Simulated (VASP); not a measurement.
# TiMo (Cmmm) in VASP: notebook

Runs on TiMo. Level: PBE. Tasks: single point.

Program: VASP 6.6.1. These are calculated values, not measurements. Logs are shortened: lines on timing, memory, paths and dates and some standing lists are left out, and cuts for length are marked.

## 1. The crystal as given

The structure is orthorhombic, space group Cmmm (No. 65). The conventional cell has a = 3.184 Å, b = 4.663 Å, c = 4.299 Å, α = 90.00°, β = 90.00°, γ = 90.00°. Ti (site symmetry mmm) has 4 Mo at 2.67 Å and 4 Ti at 2.82 Å as nearest neighbours. Mo (site symmetry mmm) is surrounded by 4 Ti at 2.67 Å and 4 Mo at 2.82 Å.

The cell comes from a database or a generator and needn't be the stable form of this composition.

## 2. Single point, PBE (bulk in the cell of the (0 0 1) plane)

Input file INCAR:

```
SYSTEM = TiMo
PREC = Accurate ; ENCUT = 520
EDIFF = 1E-6 ; ISMEAR = 0
SIGMA = 0.1 ; LREAL = .FALSE.
LASPH = .TRUE. ; NELM = 100
ALGO = Fast ; ISIF = 2
LWAVE = .FALSE. ; LCHARG = .FALSE.
GGA = PE ; NBANDS = 20
```

Input file KPOINTS:

```
Automatic mesh
0
G
  13 13 8
  0 0 0
```

Input file POSCAR:

```
TiMo
1.0
    2.8232317250      0.0000000000      0.0000000000
   -1.0277056374      2.6295357947      0.0000000000
    0.0000000000      0.0000000000      4.2990091282
Ti Mo
1 1
Direct
    0.5000000000      0.5000000000      0.5000000000
    0.0000000000      0.0000000000      0.0000000000
```

Potentials or basis: VASP PAW PBE potentials, release 64 (Ti_sv, Mo_sv).

The run is started by

```
> cat potpaw_PBE.64/Ti_sv/POTCAR potpaw_PBE.64/Mo_sv/POTCAR > POTCAR
> mpirun -np 1 vasp_std > vasp.out
```

OUTCAR:

```text
SYSTEM = TiMo
   PREC = Accurate
   ENCUT = 520
   EDIFF = 1E-6
   ISMEAR = 0
   LREAL = .FALSE.
   LASPH = .TRUE.
   NELM = 100
   ISIF = 2
   GGA = PE

 ion  position               nearest neighbor table
   1  0.500  0.500  0.500-   2 2.67   2 2.67   2 2.67   2 2.67   2 3.17   2 3.17   2 3.17   2 3.17

   2  0.000  0.000  0.000-   1 2.67   1 2.67   1 2.67   1 2.67   1 3.17   1 3.17   1 3.17   1 3.17

  LATTYP: Found a base centered orthorhombic cell.
 ALAT       =     3.1840810962
 B/A-ratio  =     1.4644932273
 C/A-ratio  =     1.3501569208

  Lattice vectors:

 A1 = (   2.8232317250,   0.0000000000,   0.0000000000)
 A2 = (  -1.0277056374,   2.6295357947,   0.0000000000)
 A3 = (   0.0000000000,   0.0000000000,   4.2990091282)

Analysis of symmetry for initial positions (statically):
=====================================================================
 Subroutine PRICEL returns:
 Original cell was already a primitive cell.

 Routine SETGRP: Setting up the symmetry group for a
 base centered orthorhombic supercell.

 Subroutine GETGRP returns: Found  8 space group operations
 (whereof  8 operations were pure point group operations)
 out of a pool of  8 trial point group operations.

The static configuration has the point symmetry D_2h.

Analysis of symmetry for dynamics (positions and initial velocities):
=====================================================================
 Subroutine PRICEL returns:
 Original cell was already a primitive cell.

 Routine SETGRP: Setting up the symmetry group for a
 base centered orthorhombic supercell.

 Subroutine GETGRP returns: Found  8 space group operations
 (whereof  8 operations were pure point group operations)
 out of a pool of  8 trial point group operations.

The dynamic configuration has the point symmetry D_2h.

 Subroutine INISYM returns: Found  8 space group operations
 (whereof  8 operations are pure point group operations),
 and found     1 'primitive' translations

----------------------------------------------------------------------------------------

                                     Primitive cell

  volume of cell :      31.9149

  direct lattice vectors                    reciprocal lattice vectors
     2.823231725  0.000000000  0.000000000     0.354204011  0.138434114  0.000000000
    -1.027705637  2.629535795  0.000000000     0.000000000  0.380295260  0.000000000
     0.000000000  0.000000000  4.299009128     0.000000000  0.000000000  0.232611741

  length of vectors
     2.823231725  2.823231725  4.299009128     0.380295260  0.380295260  0.232611741

  position of ions in fractional coordinates (direct lattice)
     0.500000000  0.500000000  0.500000000
     0.000000000  0.000000000  0.000000000

  ion indices of the primitive-cell ions
   primitive index   ion index
                 1           1
                 2           2

----------------------------------------------------------------------------------------

 KPOINTS: Automatic mesh

Automatic generation of k-mesh.
 Grid dimensions read from file:
 generate k-points for:   13   13    8

 Generating k-lattice:

  Cartesian coordinates                     Fractional coordinates (reciprocal lattice)
     0.027246462  0.010648778  0.000000000     0.076923077 -0.000000000  0.000000000
     0.000000000  0.029253482  0.000000000     0.000000000  0.076923077  0.000000000
     0.000000000  0.000000000  0.029076468     0.000000000  0.000000000  0.125000000

  Length of vectors
     0.029253482  0.029253482  0.029076468

  Shift w.r.t. Gamma in fractional coordinates (k-lattice)
     0.000000000  0.000000000  0.000000000

 Subroutine IBZKPT returns following result:
 ===========================================

 Found    245 irreducible k-points:

 Following reciprocal coordinates:
            Coordinates               Weight
  0.000000  0.000000  0.000000      1.000000
  0.076923 -0.000000  0.000000      4.000000
  0.153846  0.000000  0.000000      4.000000
  0.230769  0.000000  0.000000      4.000000
  0.307692  0.000000  0.000000      4.000000
  0.384615  0.000000  0.000000      4.000000
[... 16 lines left out ...]
  0.384615  0.153846  0.000000      4.000000
  0.461538  0.153846  0.000000      4.000000
 [... further k-points ...]
   k-points           NKPTS =    245   k-points in BZ     NKDIM =    245   number of bands    NBANDS=     20
   number of dos      NEDOS =    301   number of ions     NIONS =      2
   total plane-waves  NPLWV =  18432
   dimension x,y,z NGX =    24 NGY =   24 NGZ =   32
   dimension x,y,z NGXF=    48 NGYF=   48 NGZF=   64
   ions per type =               1   1
   NGX,Y,Z   is equivalent  to a cutoff of  14.13, 14.13, 12.37 a.u.
   NGXF,Y,Z  is equivalent  to a cutoff of  28.26, 28.26, 24.75 a.u.
 SYSTEM =  TiMo
   PREC   = accura    normal or accurate (medium, high low for compatibility)
   ISTART =      0    job   : 0-new  1-cont  2-samecut
   ICHARG =      2    charge: 1-file 2-atom 10-const
   ISPIN  =      1    spin polarized calculation?
   LNONCOLLINEAR =      F non collinear calculations
   LSORBIT =      F    spin-orbit coupling
   LASPH  =      T    aspherical Exc in radial PAW
   ENCUT  =  520.0 eV  38.22 Ry    6.18 a.u.   5.25  5.25  7.99*2*pi/ulx,y,z
   NELM   =    100;   NELMIN=  2; NELMDL= -5     # of ELM steps
   EDIFF  = 0.1E-05   stopping-criterion for ELM
   LREAL  =      F    real-space projection
   EDIFFG = 0.1E-04   stopping-criterion for IOM
   NSW    =      0    number of steps for IOM
   IBRION =     -1    ionic relax: 0-MD 1-quasi-New 2-CG
   NFREE  =      0    steps in history (QN), initial steepest desc. (CG)
   ISIF   =      2    stress and relaxation
   ISYM   =      2    0-nonsym 1-usesym 2-fastsym
   POTIM  = 0.5000    time-step for ionic-motion
   TEBEG  =    0.0;   TEEND  =   0.0 temperature during run
   PSTRESS=    0.0 pullay stress
   NELECT =      26.0000    total number of electrons
   NUPDOWN=      -1.0000    fix difference up-down
   EMIN   =  10.00;   EMAX   =-10.00  energy-range for DOS
   EFERMI =   0.00;   METHOD = LEGACY
   ISMEAR =     0;   SIGMA  =   0.10  broadening in eV -4-tet -1-fermi 0-gaus
   EFERMI_NEDOS =   21; number of points for ismear=-14 and -15
   IALGO  =     68    algorithm
   IMIX   =      4    mixing-type and parameters
     AMIX     =   0.40;   BMIX     =  1.00
     AMIX_MAG =   1.60;   BMIX_MAG =  1.00
  volume/ion in A,a.u.               =      15.96       107.69
  Fermi-wavevector in a.u.,A,eV,Ry     =   1.528978  2.889350 31.807350  2.337774
  Thomas-Fermi vector in A             =   2.636662
   LORBIT       =      0    0 simple, 1 ext, 2 COOP (PROOUT), +10 PAW based schemes
   GGA     = PE    functional components
   LHFCALC =     F    Hartree Fock is set to
   AEXX    =    0.0000 exact exchange contribution
   IVDW    =     0    specifies the selected vdW correction
   LEPSILON=     F    determine dielectric tensor
   LRPA    =     F    only Hartree local field effects (RPA)
 non-spin polarized calculation
 RMM-DIIS sequential band-by-band and
 Gauss-broadening in eV      SIGMA  =   0.10
  energy-cutoff  :      520.00
  volume of cell :       31.91
 maximum number of plane-waves:       878
 NGX is ok and might be reduce to    24
   NGX = 11   NGY = 11   NGZ = 15

 number of electron      26.0000002 magnetization

 Free energy of the ion-electron system (eV)
  ---------------------------------------------------
  ext. energy  EPLUGINS =         0.00000000
  ---------------------------------------------------
  free energy    TOTEN  =       -18.93485057 eV

  energy without entropy =      -18.92214687  energy(sigma->0) =      -18.92849872

 E-fermi :  10.3201     XC(G=0): -12.5827

 val. band max:       10.3198255943   @ k =  -0.0769   0.0769   0.1250
 cond. band min:      10.3205050863   @ k =   0.3077   0.0769   0.3750
 fundamental gap:      0.0006794919
 Fermi energy:        10.3200840665

 k-point     1 :       0.0000    0.0000    0.0000
  band No.  band energies     occupation
      1     -50.0314      2.00000
      2     -46.0573      2.00000
      3     -24.3056      2.00000
      4     -23.8049      2.00000
      5     -23.6462      2.00000
      6     -22.0837      2.00000
[... 12 lines left out ...]
     19      13.2840      0.00000
     20      15.6172      0.00000

 k-point     2 :       0.0769   -0.0000    0.0000
  band No.  band energies     occupation
      1     -50.0258      2.00000
      2     -46.0536      2.00000
      3     -24.2913      2.00000
      4     -23.8296      2.00000
      5     -23.6691      2.00000
      6     -22.1014      2.00000
[... 12 lines left out ...]
     19      13.5988      0.00000
     20      16.0062      0.00000

 k-point     3 :       0.1538    0.0000    0.0000
  band No.  band energies     occupation
      1     -50.0104      2.00000
      2     -46.0432      2.00000
      3     -24.2508      2.00000
      4     -23.9223      2.00000
      5     -23.7068      2.00000
      6     -22.1772      2.00000
[... 12 lines left out ...]
     19      13.7095      0.00000
     20      17.0537      0.00000

 k-point     4 :       0.2308    0.0000    0.0000
  band No.  band energies     occupation
      1     -49.9885      2.00000
      2     -46.0286      2.00000
      3     -24.1920      2.00000
      4     -24.0795      2.00000
      5     -23.7307      2.00000
      6     -22.2941      2.00000
[... 12 lines left out ...]
     19      13.5625      0.00000
     20      18.4305      0.00000

 k-point     5 :       0.3077    0.0000    0.0000
  band No.  band energies     occupation
      1     -49.9652      2.00000
      2     -46.0130      2.00000
      3     -24.2532      2.00000
      4     -24.1269      2.00000
      5     -23.7455      2.00000
      6     -22.4192      2.00000
[... 12 lines left out ...]
     19      13.6347      0.00000
     20      19.9155      0.00000

 k-point     6 :       0.3846    0.0000    0.0000
  band No.  band energies     occupation
      1     -49.9458      2.00000
      2     -46.0000      2.00000
      3     -24.3972      2.00000
      4     -24.0706      2.00000
      5     -23.7549      2.00000
      6     -22.5223      2.00000
[... 12 lines left out ...]
     19      14.2512      0.00000
     20      18.6820      0.00000

 k-point     7 :       0.4615   -0.0000    0.0000
  band No.  band energies     occupation
      1     -49.9348      2.00000
      2     -45.9927      2.00000
      3     -24.4780      2.00000
      4     -24.0378      2.00000
      5     -23.7596      2.00000
      6     -22.5802      2.00000
[... 12 lines left out ...]
     19      15.4599      0.00000
     20      17.1120      0.00000
[... 277 lines left out ...]
 k-point    20 :       0.1538    0.1538    0.0000
  band No.  band energies     occupation
      1     -49.9843      2.00000
      2     -46.0267      2.00000
      3     -24.1583      2.00000
      4     -24.0168      2.00000
      5     -23.8343      2.00000
      6     -22.2644      2.00000
[... 12 lines left out ...]
     19      13.6992      0.00000
     20      18.8516      0.00000

 k-point    21 :       0.2308    0.1538    0.0000
  band No.  band energies     occupation
      1     -49.9629      2.00000
      2     -46.0123      2.00000
      3     -24.1286      2.00000
      4     -24.1002      2.00000
      5     -23.8994      2.00000
      6     -22.3473      2.00000
[... 12 lines left out ...]
     19      13.8673      0.00000
     20      20.0127      0.00000

 k-point    22 :       0.3077    0.1538    0.0000
  band No.  band energies     occupation
      1     -49.9421      2.00000
      2     -45.9979      2.00000
      3     -24.2745      2.00000
      4     -24.0519      2.00000
      5     -23.9208      2.00000
      6     -22.4441      2.00000
[... 12 lines left out ...]
     19      14.1042      0.00000
     20      19.5265      0.00000

 k-point    23 :       0.3846    0.1538    0.0000
  band No.  band energies     occupation
      1     -49.9267      2.00000
      2     -45.9868      2.00000
      3     -24.3960      2.00000
      4     -24.0264      2.00000
      5     -23.9195      2.00000
      6     -22.5206      2.00000
[... 12 lines left out ...]
     19      14.7823      0.00000
     20      18.1221      0.00000

 k-point    24 :       0.4615    0.1538    0.0000
  band No.  band energies     occupation
      1     -49.9204      2.00000
      2     -45.9816      2.00000
      3     -24.4564      2.00000
      4     -24.0304      2.00000
      5     -23.9069      2.00000
      6     -22.5542      2.00000
[... 12 lines left out ...]
     19      16.1271      0.00000
     20      16.8569      0.00000

 [... further k-points ...]

------------------------ aborting loop because EDIFF is reached ----------------------------------------

  FORCE on cell =-STRESS in cart. coord.  units (eV):
  Direction    XX          YY          ZZ          XY          YZ          ZX
  --------------------------------------------------------------------------------------
  -------------------------------------------------------------------------------------
  Total        0.0304754      0.0036562      0.0340732     -0.0343104      0.0000000      0.0000000
  in kB        1.5299092      0.1835472      1.7105235     -1.7224325      0.0000000      0.0000000
  external PRESSURE =       1.1413266 kB  Pullay stress =       0.0000000 kB

 VOLUME and BASIS-vectors are now :
 -----------------------------------------------------------------------------
  energy-cutoff  :      520.00
  volume of cell :       31.91
      direct lattice vectors                 reciprocal lattice vectors
     2.823231725  0.000000000  0.000000000     0.354204011  0.138434114  0.000000000
    -1.027705637  2.629535795  0.000000000     0.000000000  0.380295260  0.000000000
     0.000000000  0.000000000  4.299009128     0.000000000  0.000000000  0.232611741

 POSITION                                       TOTAL-FORCE (eV/Angst)
 -----------------------------------------------------------------------------------
      0.89776      1.31477      2.14950        -0.000000      0.000000      0.000000
      0.00000      0.00000      0.00000         0.000000      0.000000      0.000000
 -----------------------------------------------------------------------------------
    total drift:                                0.000000      0.000000     -0.000000

  FREE ENERGIE OF THE ION-ELECTRON SYSTEM (eV)
  ---------------------------------------------------
  free  energy   TOTEN  =       -18.9348505715 eV

  energy  without entropy=      -18.9221468650  energy(sigma->0) =      -18.92849872
```

Run time: 2.2 min. Hardware: 1 thread of Intel Xeon Platinum 8559C (Emerald Rapids), shared host; peak memory 0.27 GiB.

What came out:

```
Free energy            : -18.9349 eV
Pressure               : 0.1 GPa
Band gap on the k mesh : none (metal or under the smearing width)
```

Stress tensor (GPa, compression positive):
```
 0.15 -0.17  0.00
-0.17  0.02  0.00
 0.00  0.00  0.17
```

## 3. Single point, PBE ((0 0 1) slab, atoms relaxed)

Input file INCAR:

```
  PREC = Accurate
  ENCUT = 520
  EDIFF = 1E-6
  ISMEAR = 0
  SIGMA = 0.1
  LREAL = F
  LASPH = T
  NELM = 100
  ALGO = Fast
  ISIF = 2
  LWAVE = F
  LCHARG = F
  LDIPOL = T
  IDIPOL = 3
  DIPOL = 0.5 0.5 0.500
  GGA = PE
  NBANDS = 48
```

Input file KPOINTS:

```
Automatic mesh
0
Gamma
  13 13 1
```

Input file POSCAR:

```
TiMo
1.0
    2.8232317250      0.0000000000      0.0000000000
   -1.0277056374      2.6295357947      0.0000000000
    0.0000000000      0.0000000000     25.7475228205
Ti Mo
3 3
Direct
    0.5000000000      0.5000000000      0.2955567197
    0.5000000000      0.5000000000      0.4584315274
    0.5000000000      0.5000000000      0.6254599982
    0.0000000000      0.0000000000      0.3736919193
    0.0000000000      0.0000000000      0.5406723737
    0.0000000000      0.0000000000      0.7061874618
```

Potentials or basis: VASP PAW PBE potentials, release 64 (Ti_sv, Mo_sv).

The run is started by

```
> cat potpaw_PBE.64/Ti_sv/POTCAR potpaw_PBE.64/Mo_sv/POTCAR > POTCAR
> mpirun -np 1 vasp_std > vasp.out
```

Run time: 12 min. Hardware: 1 thread of Intel Xeon Platinum 8559C (Emerald Rapids), shared host; peak memory 0.55 GiB.

Results (log left out):

- Free energy: -54.6385 eV
- Largest force: 0.019 eV/Å
- Band gap on the k mesh: none (metal or under the smearing width)

Forces on the atoms (eV/Å):
```
Ti   0.000  0.000 -0.019
Ti   0.000  0.000 -0.007
Ti   0.000  0.000  0.000
Mo   0.000  0.000  0.013
Mo   0.000  0.000  0.002
Mo   0.000  0.000  0.011
```

Levels at points of the mesh, in eV from the Fermi level:
| k point | band 36 | band 37 | band 38 | band 39 | band 40 | band 41 | band 42 | band 43 |
| --- | --- | --- | --- | --- | --- | --- | --- | --- |
| (0.00, 0.00, 0.00) | -0.22 | 0.06 | 0.12 | 0.28 | 0.28 | 0.63 | 0.75 | 0.88 |

## 4. Single point, PBE

Input file INCAR:

```
SYSTEM = TiMo
  PREC = Accurate
  ENCUT = 520
  EDIFF = 1E-7
  ISMEAR = 0
  SIGMA = 0.1
  LREAL = .FALSE.
  LASPH = .TRUE.
  NELM = 100
  ALGO = Fast
  ISIF = 2
  LWAVE = .FALSE.
  LCHARG = .FALSE.
  GGA = PE
  NBANDS = 20
```

Input file KPOINTS:

```
Automatic mesh
0
G
  16 16 10
  0 0 0
```

Input file POSCAR:

```
TiMo
1.0
    1.5920405600     -2.3315325787      0.0000000000
    1.5920405600      2.3315325787      0.0000000000
    0.0000000000      0.0000000000      4.2990091417
Ti Mo
1 1
Direct
    0.5000000000      0.5000000000      0.5000000000
    0.0000000000      0.0000000000      0.0000000000
```

The run is started by

```
> cat potpaw_PBE.64/Ti_sv/POTCAR potpaw_PBE.64/Mo_sv/POTCAR > POTCAR
> mpirun -np 1 vasp_std > vasp.out
```

It took 7.4 min on 1 thread of Intel Xeon Platinum 8375C at 2.90GHz (Ice Lake), shared host; peak memory 0.38 GiB.

The run converged. Its results:

```yaml
Free_energy: -18.9347 eV
Pressure: 0.1 GPa
Band_gap_on_the_k_mesh: none (metal or under the smearing width)
```

Levels at points of the mesh, in eV from the Fermi level:
```csv
k point,band 9,band 10,band 11,band 12,band 13,band 14,band 15,band 16,band 17,band 18
"(0.00, 0.00, 0.00)",-6.33,-3.79,-1.79,-0.32,0.09,0.95,2.40,2.41,2.52,2.93
"(0.50, 0.00, 0.00)",-3.24,-1.99,-1.77,-1.34,-0.33,0.11,1.75,2.48,3.08,3.31
"(0.50, 0.50, 0.00)",-4.11,-3.57,-3.20,-1.80,1.16,3.12,3.58,3.83,4.33,4.67
"(0.00, 0.00, 0.50)",-4.53,-3.84,-1.38,-0.49,0.29,0.78,1.36,1.59,2.20,2.23
"(0.50, 0.00, 0.50)",-3.82,-3.72,-1.83,-1.14,1.55,2.03,2.63,2.64,3.17,3.22
"(0.50, 0.50, 0.50)",-3.32,-2.75,-1.60,-1.11,0.05,1.11,1.26,1.93,4.08,4.39
```

## 5. Overview

```csv
cell,k mesh,dipole correction,further INCAR settings,gap on the mesh (eV),pressure (GPa)
bulk in the cell of the (0 0 1) plane,13 × 13 × 8,no,ALGO = Fast; EDIFF = 1e-06; NBANDS = 20,none,0.1
"(0 0 1) slab, atoms relaxed",13 × 13 × 1,yes,ALGO = Fast; EDIFF = 1e-06; NBANDS = 48,none,-
as given,16 × 16 × 10,no,ALGO = Fast; EDIFF = 1e-07; NBANDS = 20,none,0.1
```

Alike in all rows: task single point; level PBE; potentials or basis VASP PAW PBE potentials, release 64 (Ti_sv, Mo_sv); no spin polarisation; cutoff (eV) 520; smearing gaussian 0.1 eV.

Absolute energies hang on the potentials; compare differences alone.
